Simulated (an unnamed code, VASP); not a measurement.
# AgBr: VASP beside the unnamed code, part 2 of 2

One calculation is typed for both programs; each brings its own data sets and cutoff. How far apart do they land?

VASP 6.6.1 and the unnamed code.

So far. Step 2 (VASP: band structure, HSE06): The k-mesh is coarse for exact exchange; levels may shift by about 0.1 eV on a finer one.

The database entry behind the starting cell differs from later determinations by our own check (about 0.6 % short of the room-temperature cell), so it need not match the best structure at ambient conditions.

**4. Differences**

Known differences besides the PAW data sets themselves: exact exchange at q = 0 is treated differently, which shows on coarse meshes; VASP keeps PBE cores, the unnamed code makes them for the functional; the data sets hold 26 valence electrons in the unnamed code (default PAW (the set named soft_2) files) and 18 in VASP; the cutoff is 420 eV in the unnamed code and 350 eV in VASP; VASP takes a coarser grid for exact exchange (PRECFOCK = Fast). Total energies have different zeros and are not compared.

Compared:

```csv
quantity,unnamed code,VASP,difference
gap over the path points (eV),2.053,2.024,+0.029
```

Levels at points of the path, from each program's valence-band top (eV; 4 filled, then empty):

```csv
k (reciprocal lattice),unnamed code,VASP
0.000 0.000 0.000,-3.35 -1.83 -1.83 -1.83 2.05 11.34 11.34,-3.33 -1.84 -1.84 -1.84 2.02 11.32 11.32
0.500 0.000 0.500,-2.94 -2.84 -2.81 -2.81 3.05 8.27 10.66,-2.92 -2.82 -2.82 -2.82 3.04 8.27 10.65
0.500 0.222 0.722,-2.94 -2.68 -2.64 -1.65 5.15 8.84 8.87,-2.92 -2.67 -2.63 -1.64 5.14 8.82 8.86
0.403 0.347 0.750,-2.99 -2.66 -2.36 -1.36 4.52 8.22 9.68,-2.96 -2.65 -2.35 -1.36 4.51 8.21 9.67
0.125 0.125 0.250,-3.23 -2.27 -1.82 -0.76 3.88 9.38 9.52,-3.20 -2.27 -1.83 -0.76 3.85 9.37 9.51
0.278 0.278 0.278,-3.18 -2.62 -0.63 -0.63 4.50 8.45 9.44,-3.15 -2.61 -0.63 -0.63 4.48 8.45 9.43
0.500 0.500 0.500,-3.05 -2.55 0.00 0.00 4.99 8.21 8.21,-3.02 -2.53 0.00 0.00 4.98 8.20 8.20
0.556 0.389 0.556,-3.04 -2.58 -0.94 -0.36 5.83 6.69 8.94,-3.02 -2.57 -0.93 -0.36 5.82 6.68 8.93
0.583 0.250 0.667,-2.98 -2.66 -2.39 -1.41 4.63 8.25 9.62,-2.96 -2.65 -2.37 -1.40 4.62 8.24 9.62
0.500 0.306 0.694,-2.99 -2.64 -2.27 -1.34 5.42 7.85 9.16,-2.97 -2.62 -2.26 -1.34 5.40 7.83 9.15
```

Among the levels compared (up to four filled and three empty ones at each point), filled levels agree within 27 meV and empty ones within 29 meV.

**5. The unnamed code: band structure, PBE0**

Levels along a path test the potential and the projectors away from the mesh points.

File input.yaml:

```yaml
crystal:
  lattice:
    - [0.0, 2.87015, 2.87015]
    - [2.87015, 0.0, 2.87015]
    - [2.87015, 2.87015, 0.0]
  atoms:
    - { symbol: Ag, position: [0.0, 0.0, 0.0] }
    - { symbol: Br, position: [0.5, 0.5, 0.5] }
hamiltonian:
  xc: pbe0
  pseudopotentials: { kind: paw }
kpoints:
  mp_grid: { grid: [4, 4, 4] }
  band_path:
    path:
      - [0.0, 0.0, 0.0]
      - [0.5, 0.0, 0.5]
      - [0.5, 0.22222, 0.72222]
      - [0.40278, 0.34722, 0.75]
      - [0.125, 0.125, 0.25]
      - [0.27778, 0.27778, 0.27778]
      - [0.5, 0.5, 0.5]
      - [0.55556, 0.38889, 0.55556]
      - [0.58333, 0.25, 0.66667]
      - [0.5, 0.30556, 0.69444]
      - [0.48611, 0.48611, 0.52778]
      - [0.625, 0.25, 0.625]
      - [0.5, 0.0, 0.5]
    npoints: 1
scf:
  occupations: { method: gaussian, width: 0.03 }
  n_extra_bands: 7
output:
  forces: true
  stress: true
  eigenvalues: true
```

Started as:

```bash
dft run input.yaml --threads 4 --pin off --max-ram 9216MiB --backend cpu --events-out ev --progress --plain --runs-dir out
```

Numbers of over 12 decimals in the logs are rounded to 6 here.

The log of the run:

```text
[...]
Crystal: 2 atoms, lattice volume = 47.287 Å³
Basis set: ecut = 420 eV, 941 PW (Γ), exchange–correlation on 60×60×60 points (8 copies of the dense FFT grid, shifted against one another)
Bands: 20, of which v1, the nominal top of the filled ones, is band 13 counted from 1 (12 counted from 0)
Symmetry: 48 space group operations
[...]
k-points: 8 of 64
[...]
--- Band table (eV; the first three rows and the last of 8) ---
  k-point 0: bands = [... 9 lower, 3.5393, 5.0923, 5.0923, 5.0923, 9.6442, 18.9979, 18.9979, 18.9979, ... 3 higher]
  k-point 1: bands = [... 9 lower, 3.6868, 4.2856, 6.1508, 6.1508, 11.8725, 16.2768, 17.3836, 17.3836, ... 3 higher]
  k-point 2: bands = [... 9 lower, 3.8446, 4.3466, 6.9300, 6.9300, 12.5947, 15.8493, 15.8493, 16.1074, ... 3 higher]
  k-point 7: bands = [... 9 lower, 3.9499, 4.2456, 4.2456, 5.2828, 12.9191, 16.3235, 16.7003, 16.7003, ... 3 higher]
[key lines of the parts left out:]
Free energy (F): -10379.016935 eV
Fermi energy:    8.287452 eV
P = ⅓ Tr σ = 2.1610 GPa (21.610 kbar)
```

The job ended after 14 s (4 threads of Arm Neoverse V2, shared host; peak memory 0.64 GiB; 48 s of CPU time).

**6. VASP: band structure, PBE0**

The same cell, functional, mesh and smearing now go to VASP, with its own data sets and cutoff.

File INCAR:

```
SYSTEM = AgBr
PREC = Accurate
ENCUT = 350
EDIFF = 1E-06
NELM = 100
ISMEAR = 0
SIGMA = 0.03
LREAL = .FALSE.
ALGO = Normal
LHFCALC = .TRUE.
AEXX = 0.25
GGA = PE
LASPH = .TRUE.
NBANDS = 15
PRECFOCK = Fast
HFRCUT = -1
LORBIT = 11
LWAVE = .FALSE.
LCHARG = .FALSE.
KPAR = 4
```

File POSCAR:

```
AgBr
1.0
    0.0000000000      2.8701500000      2.8701500000
    2.8701500000      0.0000000000      2.8701500000
    2.8701500000      2.8701500000      0.0000000000
Ag Br
1 1
Direct
    0.0000000000      0.0000000000      0.0000000000
    0.5000000000      0.5000000000      0.5000000000
```

File KPOINTS:

```
Automatic mesh
0
Gamma
4 4 4
0 0 0
```

File KPOINTS_OPT:

```
Line mode
10
Line-mode
Reciprocal
  0.00000000   0.00000000   0.00000000 GAMMA
  0.50000000   0.00000000   0.50000000 X

  0.50000000   0.00000000   0.50000000 X
  0.50000000   0.25000000   0.75000000 W

  0.50000000   0.25000000   0.75000000 W
  0.37500000   0.37500000   0.75000000 K

  0.37500000   0.37500000   0.75000000 K
  0.00000000   0.00000000   0.00000000 GAMMA

  0.00000000   0.00000000   0.00000000 GAMMA
  0.50000000   0.50000000   0.50000000 L

  0.50000000   0.50000000   0.50000000 L
  0.62500000   0.25000000   0.62500000 U

  0.62500000   0.25000000   0.62500000 U
  0.50000000   0.25000000   0.75000000 W

  0.50000000   0.25000000   0.75000000 W
  0.50000000   0.50000000   0.50000000 L

  0.50000000   0.50000000   0.50000000 L
  0.37500000   0.37500000   0.75000000 K

  0.62500000   0.25000000   0.62500000 U
  0.50000000   0.00000000   0.50000000 X
```

Potentials, in the order of the species: Ag and Br (PBE family, release 64).

Started as:

```bash
mpirun -np 4 vasp_std
```

The log of the run:

```text
[banner, memory and clock lines left out]
running    4 mpi-ranks, on    1 nodes
[...]
LDA part: xc-table for (Slater+PW92), standard interpolation
 found WAVECAR, reading the header
 POSCAR, INCAR and KPOINTS ok, starting setup
[...]
HFRCUT set to (new)   8.973152
 reading WAVECAR
 the WAVECAR file was read successfully
 initial charge from wavefunction
 entering main loop
       N       E                     dE             d eps       ncg     rms          rms(c)
DAV:   1    -0.663387266268E+01   -0.66339E+01   -0.11421E+00   240   0.120E+01    0.267E+00
DAV:   2    -0.661675607277E+01    0.17117E-01   -0.12952E-01   247   0.471E+00    0.150E+00
DAV:   3    -0.661032274168E+01    0.64333E-02   -0.32216E-02   261   0.212E+00    0.886E-01
DAV:   4    -0.661009837826E+01    0.22436E-03   -0.26969E-03   240   0.446E-01    0.534E-01
DAV:   5    -0.660996362661E+01    0.13475E-03   -0.25003E-04   247   0.162E-01    0.313E-01
DAV:   6    -0.660994538527E+01    0.18241E-04   -0.96707E-05   261   0.783E-02    0.191E-01
DAV:   7    -0.660993801069E+01    0.73746E-05   -0.79991E-06   268   0.235E-02    0.114E-01
DAV:   8    -0.660993464781E+01    0.33629E-05   -0.22385E-06   268   0.137E-02    0.674E-02
DAV:   9    -0.660993382792E+01    0.81989E-06   -0.11348E-06   253   0.922E-03
   1 F= -.66099338E+01 E0= -.66099338E+01  d E =-.350476E-28
 Start KPOINTS_OPT (optional k-point list driver)
k-point batch [1-8\100]
       N       E                     dE             ncg
DAV:   1     0.553045235525E+03   -0.10235E+04      256
DAV:   2    -0.263061587706E+03   -0.81611E+03      254
DAV:   3    -0.298940993470E+03   -0.35879E+02      324
DAV:   4    -0.299323758939E+03   -0.38277E+00      317
DAV:   5    -0.299325553386E+03   -0.17944E-02      303
DAV:   6    -0.299325568264E+03   -0.14878E-04      289
DAV:   7    -0.299325568446E+03   -0.18243E-06      218
[...]
k-point batch [97-100\100]
       N       E                     dE             ncg
DAV:   1     0.232701705049E+04   -0.18353E+04      136
DAV:   2     0.193081543044E+04   -0.39620E+03      127
DAV:   3     0.191543006854E+04   -0.15385E+02      141
DAV:   4     0.191527158177E+04   -0.15849E+00      155
DAV:   5     0.191527052323E+04   -0.10585E-02      155
DAV:   6     0.191527051501E+04   -0.82161E-05      148
DAV:   7     0.191527051491E+04   -0.98865E-07      102
```

Hardware: 4 MPI ranks of AMD EPYC 7R43 (Zen 3), shared host.

Parts of OUTCAR (step 6):

```text
 POSITION                                       TOTAL-FORCE (eV/Angst)
 -----------------------------------------------------------------------------------
      0.00000      0.00000      0.00000        -0.000000     -0.000000      0.000000
      2.87015      2.87015      2.87015         0.000000      0.000000     -0.000000
 -----------------------------------------------------------------------------------
    total drift:                               -0.000000      0.000000      0.000000

  FREE ENERGIE OF THE ION-ELECTRON SYSTEM (eV)
  ---------------------------------------------------
  free  energy   TOTEN  =        -6.6099338279 eV

  energy  without entropy=       -6.6099338279  energy(sigma->0) =       -6.60993383

[... 2 parts as in an earlier step ...]

[... 1 further part left out ...]
[key lines of the parts left out:]
E-fermi :   2.5658
```

The k-mesh is coarse for unscreened exact exchange, which converges slowly with it.

**7. Side by side**

The two programs side by side:

```csv
quantity,unnamed code,VASP,difference
gap over the path points (eV),2.714,2.704,+0.010
```

Levels at points of the path, from each program's valence-band top (eV; 4 filled, then empty):

```csv
k (reciprocal lattice),unnamed code,VASP
0.000 0.000 0.000,-3.39 -1.84 -1.84 -1.84 2.71 12.07 12.07,-3.36 -1.85 -1.85 -1.85 2.70 12.06 12.06
0.500 0.000 0.500,-2.98 -2.88 -2.83 -2.83 3.74 8.97 11.37,-2.95 -2.85 -2.84 -2.84 3.74 8.98 11.38
0.500 0.222 0.722,-2.98 -2.71 -2.67 -1.66 5.87 9.55 9.57,-2.95 -2.69 -2.65 -1.65 5.86 9.54 9.57
0.403 0.347 0.750,-3.03 -2.69 -2.39 -1.37 5.23 8.93 10.39,-2.99 -2.67 -2.38 -1.37 5.22 8.93 10.39
0.125 0.125 0.250,-3.27 -2.30 -1.83 -0.75 4.56 10.08 10.24,-3.23 -2.29 -1.83 -0.75 4.54 10.08 10.24
0.278 0.278 0.278,-3.22 -2.65 -0.64 -0.64 5.19 9.17 10.16,-3.18 -2.63 -0.63 -0.63 5.17 9.17 10.15
0.500 0.500 0.500,-3.08 -2.58 0.00 0.00 5.67 8.92 8.92,-3.05 -2.56 0.00 0.00 5.66 8.92 8.92
0.556 0.389 0.556,-3.08 -2.62 -0.95 -0.37 6.53 7.41 9.66,-3.04 -2.59 -0.94 -0.36 6.52 7.40 9.65
0.583 0.250 0.667,-3.02 -2.69 -2.42 -1.42 5.34 8.96 10.34,-2.99 -2.67 -2.40 -1.41 5.33 8.96 10.33
0.500 0.306 0.694,-3.03 -2.67 -2.30 -1.35 6.13 8.55 9.87,-3.00 -2.65 -2.28 -1.34 6.13 8.54 9.87
```

Among the levels compared (up to four filled and three empty ones at each point), filled levels agree within 33 meV and empty ones within 22 meV.

**8. What came out**

```json
{"difference in gap over the path points (band structure, HSE06)": "0.029 eV", "difference in gap over the path points (band structure, PBE0)": "0.0097 eV"}
```

What this shows: The difference in gap over the path points is 0.029 eV (band structure, HSE06), within the 0.08 eV picked in this series as the mark of a large difference. How closely two codes agree says nothing of how well the functional describes the real material.

[Lines on the potential files, build, host, timing and source positions are cut from VASP's logs without a mark.]

[Logs are printed without paths, hosts, clocks, repeated set-up lines and the standing remarks that a program may print on its own settings, such as how far it seeks lower states.]

[Hosts, paths, dates, database ids (printed as entryN), source tags and the programs' standing remarks are cut or masked in the printed files.]
